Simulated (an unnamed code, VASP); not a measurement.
# AlN (P6_3mc) in two plane-wave programs

Aim: how closely do two programs agree when they are given the same cell, functional and k mesh? The cell is taken from a series of runs on this material, whose earlier steps may have relaxed, scaled, displaced or heated it; both programs get it as it stands.

Program: the unnamed code. Level of theory: plane waves, with VASP 6.6.1 beside it; HSE06 form with 33 % exact exchange, screening 0.20787 1/A. Results are calculated unless marked as measured.

### Step 1. Set-up

Symmetry: P6_3mc, No. 186, hexagonal system. Conventional cell: a = 3.130 Å, b = 3.130 Å, c = 5.018 Å, α = 90.00°, β = 90.00°, γ = 120.00°. Nearest to Al lie 4 N at 1.90 to 1.91 Å. Nearest to N lie 4 Al at 1.90 to 1.91 Å. Farther neighbours and most contacts between anions are not listed.

As a file:

```
Al N
1.0
     9.39071    0.00000    0.00000
    -4.69535    8.13259    0.00000
     0.00000    0.00000    5.01801
Al N
18 18
Direct
  0.22222 0.11111 0.49923
  0.11111 0.22222 0.99923
  0.22222 0.44444 0.49923
  0.11111 0.55556 0.99923
  0.22222 0.77778 0.49923
  0.11111 0.88889 0.99923
  0.55556 0.11111 0.49923
  0.44444 0.22222 0.99923
  0.55556 0.44444 0.49923
  0.44444 0.55556 0.99923
  0.55556 0.77778 0.49923
  0.44444 0.88889 0.99923
  0.88889 0.11111 0.49923
  0.77778 0.22222 0.99923
  0.88889 0.44444 0.49923
  0.77778 0.55556 0.99923
  0.88889 0.77778 0.49923
  0.77778 0.88889 0.99923
  0.11111 0.22222 0.38077
  0.22222 0.11111 0.88077
  0.11111 0.55556 0.38077
  0.22222 0.44444 0.88077
  0.11111 0.88889 0.38077
  0.22222 0.77778 0.88077
  0.44444 0.22222 0.38077
  0.55556 0.11111 0.88077
  0.44444 0.55556 0.38077
  0.55556 0.44444 0.88077
  0.44444 0.88889 0.38077
  0.55556 0.77778 0.88077
  0.77778 0.22222 0.38077
  0.88889 0.11111 0.88077
  0.77778 0.55556 0.38077
  0.88889 0.44444 0.88077
  0.77778 0.88889 0.38077
  0.88889 0.77778 0.88077
```

### Step 2. The unnamed code: single point, HSE06 form with 33 % exact exchange, screening 0.20787 1/A

The unnamed code runs on its default PAW (the set named soft_2) files.

With cell and atoms fixed, the geometry can't cause a difference; cores, projectors, grids and the points listed under the comparison can.

input.yaml

```yaml
crystal:
  lattice:
    - [9.3907068, 0.0, 0.0]
    - [-4.6953534, 8.13259065, 0.0]
    - [0.0, 0.0, 5.01800696]
  atoms:
    - { symbol: Al, position: [0.2222222222222, 0.1111111111111, 0.499229988] }
    - { symbol: "N", position: [0.1111111111111, 0.2222222222222, 0.380770012] }
    - { symbol: "N", position: [0.2222222222222, 0.1111111111111, 0.880770012] }
    - { symbol: Al, position: [0.1111111111111, 0.2222222222222, 0.999229988] }
    - { symbol: Al, position: [0.2222222222222, 0.4444444444444, 0.499229988] }
    - { symbol: "N", position: [0.1111111111111, 0.5555555555556, 0.380770012] }
    - { symbol: "N", position: [0.2222222222222, 0.4444444444444, 0.880770012] }
    - { symbol: Al, position: [0.1111111111111, 0.5555555555556, 0.999229988] }
    - { symbol: Al, position: [0.2222222222222, 0.7777777777778, 0.499229988] }
    - { symbol: "N", position: [0.1111111111111, 0.8888888888889, 0.380770012] }
    - { symbol: "N", position: [0.2222222222222, 0.7777777777778, 0.880770012] }
    - { symbol: Al, position: [0.1111111111111, 0.8888888888889, 0.999229988] }
    - { symbol: Al, position: [0.5555555555556, 0.1111111111111, 0.499229988] }
    - { symbol: "N", position: [0.4444444444444, 0.2222222222222, 0.380770012] }
    - { symbol: "N", position: [0.5555555555556, 0.1111111111111, 0.880770012] }
    - { symbol: Al, position: [0.4444444444444, 0.2222222222222, 0.999229988] }
    - { symbol: Al, position: [0.5555555555556, 0.4444444444444, 0.499229988] }
    - { symbol: "N", position: [0.4444444444444, 0.5555555555556, 0.380770012] }
    - { symbol: "N", position: [0.5555555555556, 0.4444444444444, 0.880770012] }
    - { symbol: Al, position: [0.4444444444444, 0.5555555555556, 0.999229988] }
    - { symbol: Al, position: [0.5555555555556, 0.7777777777778, 0.499229988] }
    - { symbol: "N", position: [0.4444444444444, 0.8888888888889, 0.380770012] }
    - { symbol: "N", position: [0.5555555555556, 0.7777777777778, 0.880770012] }
    - { symbol: Al, position: [0.4444444444444, 0.8888888888889, 0.999229988] }
    - { symbol: Al, position: [0.8888888888889, 0.1111111111111, 0.499229988] }
    - { symbol: "N", position: [0.7777777777778, 0.2222222222222, 0.380770012] }
    - { symbol: "N", position: [0.8888888888889, 0.1111111111111, 0.880770012] }
    - { symbol: Al, position: [0.7777777777778, 0.2222222222222, 0.999229988] }
    - { symbol: Al, position: [0.8888888888889, 0.4444444444444, 0.499229988] }
    - { symbol: "N", position: [0.7777777777778, 0.5555555555556, 0.380770012] }
    - { symbol: "N", position: [0.8888888888889, 0.4444444444444, 0.880770012] }
    - { symbol: Al, position: [0.7777777777778, 0.5555555555556, 0.999229988] }
    - { symbol: Al, position: [0.8888888888889, 0.7777777777778, 0.499229988] }
    - { symbol: "N", position: [0.7777777777778, 0.8888888888889, 0.380770012] }
    - { symbol: "N", position: [0.8888888888889, 0.7777777777778, 0.880770012] }
    - { symbol: Al, position: [0.7777777777778, 0.8888888888889, 0.999229988] }
basis:
  ecutwfc: 420.0
  ecutrho_ratio: 4
  xc_grid: 2
  fft_grid_basis: typed
  precision: f64
kpoints:
  mp_grid: { grid: [1, 1, 2] }
  band_path: { path: [VBM, CBM], npoints: 1 }
hamiltonian:
  xc:
    exchange: pbe
    correlation: pbe
    exx: { coeff: 0.33, omega: 0.2078698737088 }
  pseudopotentials: { kind: paw }
scf:
  max_iter: 120
  occupations: { method: fixed }
output:
  forces: true
checkpoint:
  write: "../host.point.run"
  compress: false
  write_wavefunctions: true
  write_every: 100000
```

On the command line:

```bash
$ dft run input.yaml --threads 4 --pin off --max-ram 7536MiB --backend cpu --events-out ev --progress --plain --runs-dir out
```

Numbers of over 12 decimals in the logs are rounded to 6 here.

Output:

```text
exact exchange: scf.exx.singularity resolves to wigner_seitz, which cuts the screened interaction at the faces of the exchange supercell's Wigner-Seitz cell, so that each pair interacts once, at the shortest of its separations (the periodic images that this leaves out come, for a point-like exchange hole, to about 0.021 eV on a filled level). The cut falls within the interaction's reach, and what an exchange supercel [...]
Engine: dft, aarch64-unknown-linux-gnu
Pseudopotentials: kind: paw
Pseudopotential: Al, paw, valence charge 3, recommended cutoff 420 eV (normal), Al.paw
Pseudopotential: N, paw, valence charge 5, recommended cutoff 420 eV (normal), N.paw
Functional definition: unnamed
  parameter a_1 = 0.33
  parameter omega_1 = 0.207870/angstrom
  exchange = pbe_x + (-a_1)*pbe_x_sr(omega_1) + a_1*exact_x_sr(omega_1)
  correlation = pbe_c
davidson cushion auto → on  (no smearing: the cushion is to keep the highest requested band from converging to the state above it; pin scf.eigensolver.cushion to override)
Crystal: 36 atoms, lattice volume = 383.229 Å³
Basis set: ecut = 420 eV, 7469 PW (Γ), exchange–correlation on 128×128×72 points (8 copies of the dense FFT grid, shifted against one another)
Bands: 108, of which v1, the nominal top of the filled ones, is band 72 counted from 1 (71 counted from 0)
Symmetry: 108 space group operations
Space group: P63mc (ITA 186), of the structure as read, at distance tolerance 7.3e-5 Å
k-points: 2
Non-local potential: Al, projectors of the file, l = 0: 2, l = 1: 2, l = 2: 1
Non-local potential: N, projectors of the file, l = 0: 2, l = 1: 2, l = 2: 1
PAW form: soft (Blöchl's): semilocal exchange-correlation on the pseudo side does not see the compensation charge
PAW frozen core: Al, regenerated for the run's functional, and the local potential with it (the file was generated under x = pbe(κ = 0.804, μ = 0.219515), c = pbe(β = 0.066725))
PAW frozen core: N, regenerated for the run's functional, and the local potential with it (the file was generated under x = pbe(κ = 0.804, μ = 0.219515), c = pbe(β = 0.066725))
PAW one-centre angular grid: Al, 110 points (default); XC on 64 Gauss nodes
PAW one-centre angular grid: N, 110 points (default); XC on 64 Gauss nodes
Initial density: superposition of atomic densities (neutral atoms: chi_scale 0, normalization atom), corrected by the library's trained network
Initial wavefunctions: pseudopotential atomic-orbital guess
Functional: x = pbe(κ = 0.804, μ = 0.219515), c = pbe(β = 0.066725), warm-up for x = pbe(κ = 0.804, μ = 0.219515) + 0.33 (exact − pbe) at short range (hse, ω = 0.207870 Å⁻¹), c = pbe(β = 0.066725)
SCF iter   1: F=—  HF=-16634.808575 eV  |F-HF|=—  |Δ(HF+E_count)|=         —  Δρ=4.08e-3  dr2=6.02e-2  ethr=1.77e-3  ⟨swp⟩=10.0  Hψ=1189  notcnv=0
preconditioner: auto → none  [insulator: Δε(μ)=4.032 eV  Ē_g=12.950 eV  n_scr=68 (ndim 8)  ℏωp=22.8 eV  f_vac=0.000]
SCF iter   2: F=—  HF=-16634.802533 eV  |F-HF|=—  |Δ(HF+E_count)|=   6.04e-3  Δρ=2.22e-3  dr2=1.13e-2  ethr=4.18e-5  ⟨swp⟩=5.0  Hψ=708  notcnv=0  defer=1
iter 3 solved again at ethr=6.89e-7 eV; its pass at ethr=7.83e-6 eV (dr2=9.93e-4 eV) is discarded
SCF iter   3: F=-16634.800725 eV  HF=-16634.800298 eV  |F-HF|=4.26e-4  |Δ(HF+E_count)|=   2.23e-3  Δρ=8.29e-4  dr2=9.88e-4  ethr=6.89e-7  ⟨swp⟩=5.0  Hψ=1051  notcnv=0
SCF 1 stopped early in 3 iterations: F = -16634.800725 eV  dr2 = 9.88e-4
  greatest PAW one-centre occupation: 0.784 electrons in one spin orbital (limit 2), on the N atom at site 34 (counted from 0), in its partial waves of l = 0
Initial density: handed on by an earlier stage of this run
Initial wavefunctions: those handed on with the density
Functional: x = pbe(κ = 0.804, μ = 0.219515) + 0.33 (exact − pbe) at short range (hse, ω = 0.207870 Å⁻¹), c = pbe(β = 0.066725)
Exchange kernel: α = 0.3300, screened, ω = 0.2079 Å⁻¹, Wigner–Seitz truncation, v(0) = 862.9261 eV·Å³, q-mesh 1×1×2, nearest image of the exchange supercell L = 9.39 Å, pair-density grid 54×54×30, without the augmentation charges, whose exchange is taken in its separable form by FFT convolution over the k-point mesh (sized by the pseudopotential files, 60×60×36 at the most), smooth part of the exact exchange by density-matrix convolution
Frozen-core exchange: fock
SCF iter   1: F=—  HF=-16645.963486 eV  |F-HF|=—  |Δ(HF+E_count)|=         —  Δρ=8.52e-3  dr2=1.28e-1  ethr=6.86e-6  ⟨swp⟩=8.0  Hψ=1216  notcnv=0
preconditioner: auto → none  [insulator: Δε(μ)=5.765 eV  Ē_g=15.558 eV  n_scr=68 (ndim 8)  ℏωp=22.8 eV  f_vac=0.000]
SCF iter   2: F=—  HF=-16645.912383 eV  |F-HF|=—  |Δ(HF+E_count)|=   5.11e-2  Δρ=3.72e-3  dr2=3.57e-2  ethr=6.86e-6  ⟨swp⟩=3.0  Hψ=692  notcnv=0
SCF iter   3: F=—  HF=-16645.900168 eV  |F-HF|=—  |Δ(HF+E_count)|=   1.22e-2  Δρ=3.52e-4  dr2=1.09e-2  ethr=6.86e-6  ⟨swp⟩=3.0  Hψ=619  notcnv=0
SCF iter   4: F=—  HF=-16645.997404 eV  |F-HF|=—  |Δ(HF+E_count)|=   9.72e-2  Δρ=8.02e-4  dr2=1.83e-3  ethr=2.77e-7  ⟨swp⟩=7.0  Hψ=983  notcnv=0
SCF iter   5: F=—  HF=-16645.996912 eV  |F-HF|=—  |Δ(HF+E_count)|=   4.92e-4  Δρ=7.61e-5  dr2=2.48e-4  ethr=2.77e-7  ⟨swp⟩=3.0  Hψ=624  notcnv=0
SCF iter   6: F=—  HF=-16645.998607 eV  |F-HF|=—  |Δ(HF+E_count)|=   1.70e-3  Δρ=1.37e-4  dr2=9.67e-5  ethr=7.95e-9  ⟨swp⟩=7.5  Hψ=1002  notcnv=0
SCF iter   7: F=-16645.998596 eV  HF=-16645.998578 eV  |F-HF|=1.76e-5  |Δ(HF+E_count)|=   2.87e-5  Δρ=9.14e-6  dr2=6.95e-6  ethr=7.95e-9  ⟨swp⟩=4.0  Hψ=725  notcnv=0
SCF 2 stopped early in 7 iterations: F = -16645.998596 eV  dr2 = 6.95e-6
  Residual-converged pass: ⟨swp⟩=3.0  Hψ=529  notcnv=0  max |occ|·‖R‖ = 4.4e-6 eV (tolerance 6.7e-6 eV)  dr2=6.96e-6  dr2_onsite=1.76e-8  max |Δocc| = 0.0e0
hybrid outer 1: dexx = +1.116e-1 eV, tail = 1.67e-4 eV
Exchange kernel: α = 0.3300, screened, ω = 0.2079 Å⁻¹, Wigner–Seitz truncation, v(0) = 862.9261 eV·Å³, q-mesh 1×1×2, nearest image of the exchange supercell L = 9.39 Å, pair-density grid 54×54×30, without the augmentation charges, whose exchange is taken in its separable form by FFT convolution over the k-point mesh (sized by the pseudopotential files, 60×60×36 at the most), smooth part of the exact exchange by density-matrix convolution
Frozen-core exchange: fock
SCF iter   1: F=—  HF=-16645.998445 eV  |F-HF|=—  |Δ(HF+E_count)|=         —  Δρ=3.42e-5  dr2=1.36e-6  ethr=5.81e-7  ⟨swp⟩=3.0  Hψ=542  notcnv=0
preconditioner: auto → none  [insulator: Δε(μ)=5.843 eV  Ē_g=15.578 eV  n_scr=68 (ndim 8)  ℏωp=22.8 eV  f_vac=0.000]
SCF iter   2: F=—  HF=-16645.998447 eV  |F-HF|=—  |Δ(HF+E_count)|=   2.92e-6  Δρ=1.51e-5  dr2=4.43e-7  ethr=8.04e-10  ⟨swp⟩=6.0  Hψ=888  notcnv=0
SCF iter   3: F=—  HF=-16645.998448 eV  |F-HF|=—  |Δ(HF+E_count)|=   5.68e-8  Δρ=5.22e-6  dr2=3.48e-8  ethr=2.74e-10  ⟨swp⟩=2.5  Hψ=484  notcnv=0
SCF iter   4: F=-16645.998448 eV  HF=-16645.998448 eV  |F-HF|=3.21e-9  |Δ(HF+E_count)|=   1.50e-7  Δρ=1.61e-6  dr2=4.62e-9  ethr=1.79e-11  ⟨swp⟩=7.0  Hψ=823  notcnv=0
SCF 3 converged in 4 iterations: F = -16645.998448 eV  dr2 = 4.62e-9
  Residual-converged pass: ⟨swp⟩=2.0  Hψ=404  notcnv=0  max |occ|·‖R‖ = 1.5e-6 eV (tolerance 1.9e-6 eV)  dr2=4.59e-9  dr2_onsite=4.70e-10  max |Δocc| = 0.0e0
  greatest PAW one-centre occupation: 0.784 electrons in one spin orbital (limit 2), on the N atom at site 33 (counted from 0), in its partial waves of l = 0
hybrid outer 2: dexx = +2.154e-6 eV, tail = 6.94e-8 eV, Δε = 1.36e-3 eV (about 3.01e-5 eV left of the loop's levels), ΔF = 2.70e-4 eV/Å (tail 8.85e-5)
NSCF: frozen V_eff on 28 k-points
NSCF: frozen V_eff on 28 k-points
[...]
hybrid SCF converged: 2 outer / 11 inner (+3 warm-up), last move |dexx| = 2.15e-6 eV, tail = 6.94e-8 eV
Stability not checked: this state was not tested for a lower state beside it, because the functional holds exact exchange (a hybrid, or Hartree-Fock), whose exchange loop this test does not read (fock_operator; see scf.lower_state_search)
Free energy (F): -16645.998448 eV
Frozen-core exchange: fock
Harris-Foulkes:  -16645.998448 eV  (|F-HF|=3.21e-9)
Internal energy: -16645.998448 eV  (E = F + TS)
E sigma→0 (E₀):  -16645.998448 eV
Fermi energy:    5.791807 eV
--- Per-component energies (eV) ---
  E_band       = -10.032590
  E_kinetic    = 2874.445844
  E_local      = -4063.020185  (includes V_loc(G=0)·N_el)
  E_nonlocal   = 963.616175
  E_hartree    = 1423.040993
  E_xc         = -1372.834242
  E_vxc        = -1439.756887  (∫ρ·V_xc dr)
  E_exx        = -425.489234  (= α·E_x^exact, valence–valence)
  E_paw        = -10751.735603  (= ΣΔE_a)
  E_vpaw       = -340.416304  (= ΣTr[D̂ρ^β])
  E_aug_tail   = 0.001744  (compensation charges beyond the density's cutoff)
  E_ewald      = -5292.441287
  E_core_change = -1.582652  (= ΣΔE_core)
  E_smearing   = -0.000000  (= −TS)
  E_closure    = -0.000003  (closes the sum)
  Σ components = -16645.998448   (vs F -16645.998448, Δ=0.00e0)
--- Forces (eV/Å), atoms counted from 1 ---
  atom   1  Al    -0.00000000     0.00000000    -0.06402183
  atom   2  N     -0.00000000     0.00000000     0.06399628
  atom   3  N      0.00000000     0.00000000     0.06399628
  atom   4  Al    -0.00000000    -0.00000000    -0.06402183
  atom   5  Al    -0.00000000     0.00000000    -0.06402183
  atom   6  N      0.00000000     0.00000000     0.06399628
  atom   7  N      0.00000000    -0.00000000     0.06399628
  atom   8  Al    -0.00000000    -0.00000000    -0.06402183
  atom   9  Al     0.00000000     0.00000000    -0.06402183
  atom  10  N     -0.00000000    -0.00000000     0.06399628
  atom  11  N      0.00000000     0.00000000     0.06399628
  atom  12  Al    -0.00000000     0.00000000    -0.06402183
  atom  13  Al     0.00000000     0.00000000    -0.06402183
  atom  14  N     -0.00000000     0.00000000     0.06399628
  atom  15  N      0.00000000     0.00000000     0.06399628
  atom  16  Al    -0.00000000    -0.00000000    -0.06402183
  atom  17  Al     0.00000000    -0.00000000    -0.06402183
  atom  18  N     -0.00000000    -0.00000000     0.06399628
  atom  19  N      0.00000000     0.00000000     0.06399628
  atom  20  Al    -0.00000000    -0.00000000    -0.06402183
  atom  21  Al     0.00000000     0.00000000    -0.06402183
  atom  22  N      0.00000000     0.00000000     0.06399628
  atom  23  N      0.00000000     0.00000000     0.06399628
  atom  24  Al     0.00000000    -0.00000000    -0.06402183
[...]
atom  29  Al     0.00000000    -0.00000000    -0.06402183
  atom  30  N     -0.00000000    -0.00000000     0.06399628
  atom  31  N      0.00000000     0.00000000     0.06399628
  atom  32  Al    -0.00000000    -0.00000000    -0.06402183
  atom  33  Al    -0.00000000     0.00000000    -0.06402183
  atom  34  N     -0.00000000    -0.00000000     0.06399628
  atom  35  N      0.00000000     0.00000000     0.06399628
  atom  36  Al     0.00000000    -0.00000000    -0.06402183
  max |Σ_I F_I| component: 4.60e-4 eV/Å
--- Band table (eV) ---
  k-point 0: bands = [... 68 lower, 5.1429, 5.5179, 5.5179, 5.7918, 11.6341, 12.4887, 12.4887, 13.7757, ... 22 higher]
  k-point 1: bands = [... 68 lower, 5.1422, 5.1422, 5.1422, 5.1422, 13.4265, 13.4265, 13.4265, 13.4265, ... 22 higher]
  guard bands above this table: 10 of the run's 108 bands. The solve was not asked for them (output.publish_guard_bands: true or output.eigenvalues: true publishes all)
```

It took 22 min on 4 threads of Arm Neoverse V1, shared host; peak memory 2.3 GiB.

[end of part 1 of 2]

[Lines on the potential files, build, host, timing and source positions are cut from VASP's logs without a mark.]

[Logs are printed without paths, hosts, clocks, repeated set-up lines and the standing remarks that a program may print on its own settings, such as how far it seeks lower states.]

[Hosts, paths, dates, database ids (printed as entryN), source tags and the programs' standing remarks are cut or masked in the printed files.]

[VASP runs that did not converge can be left out without a line of their own.]
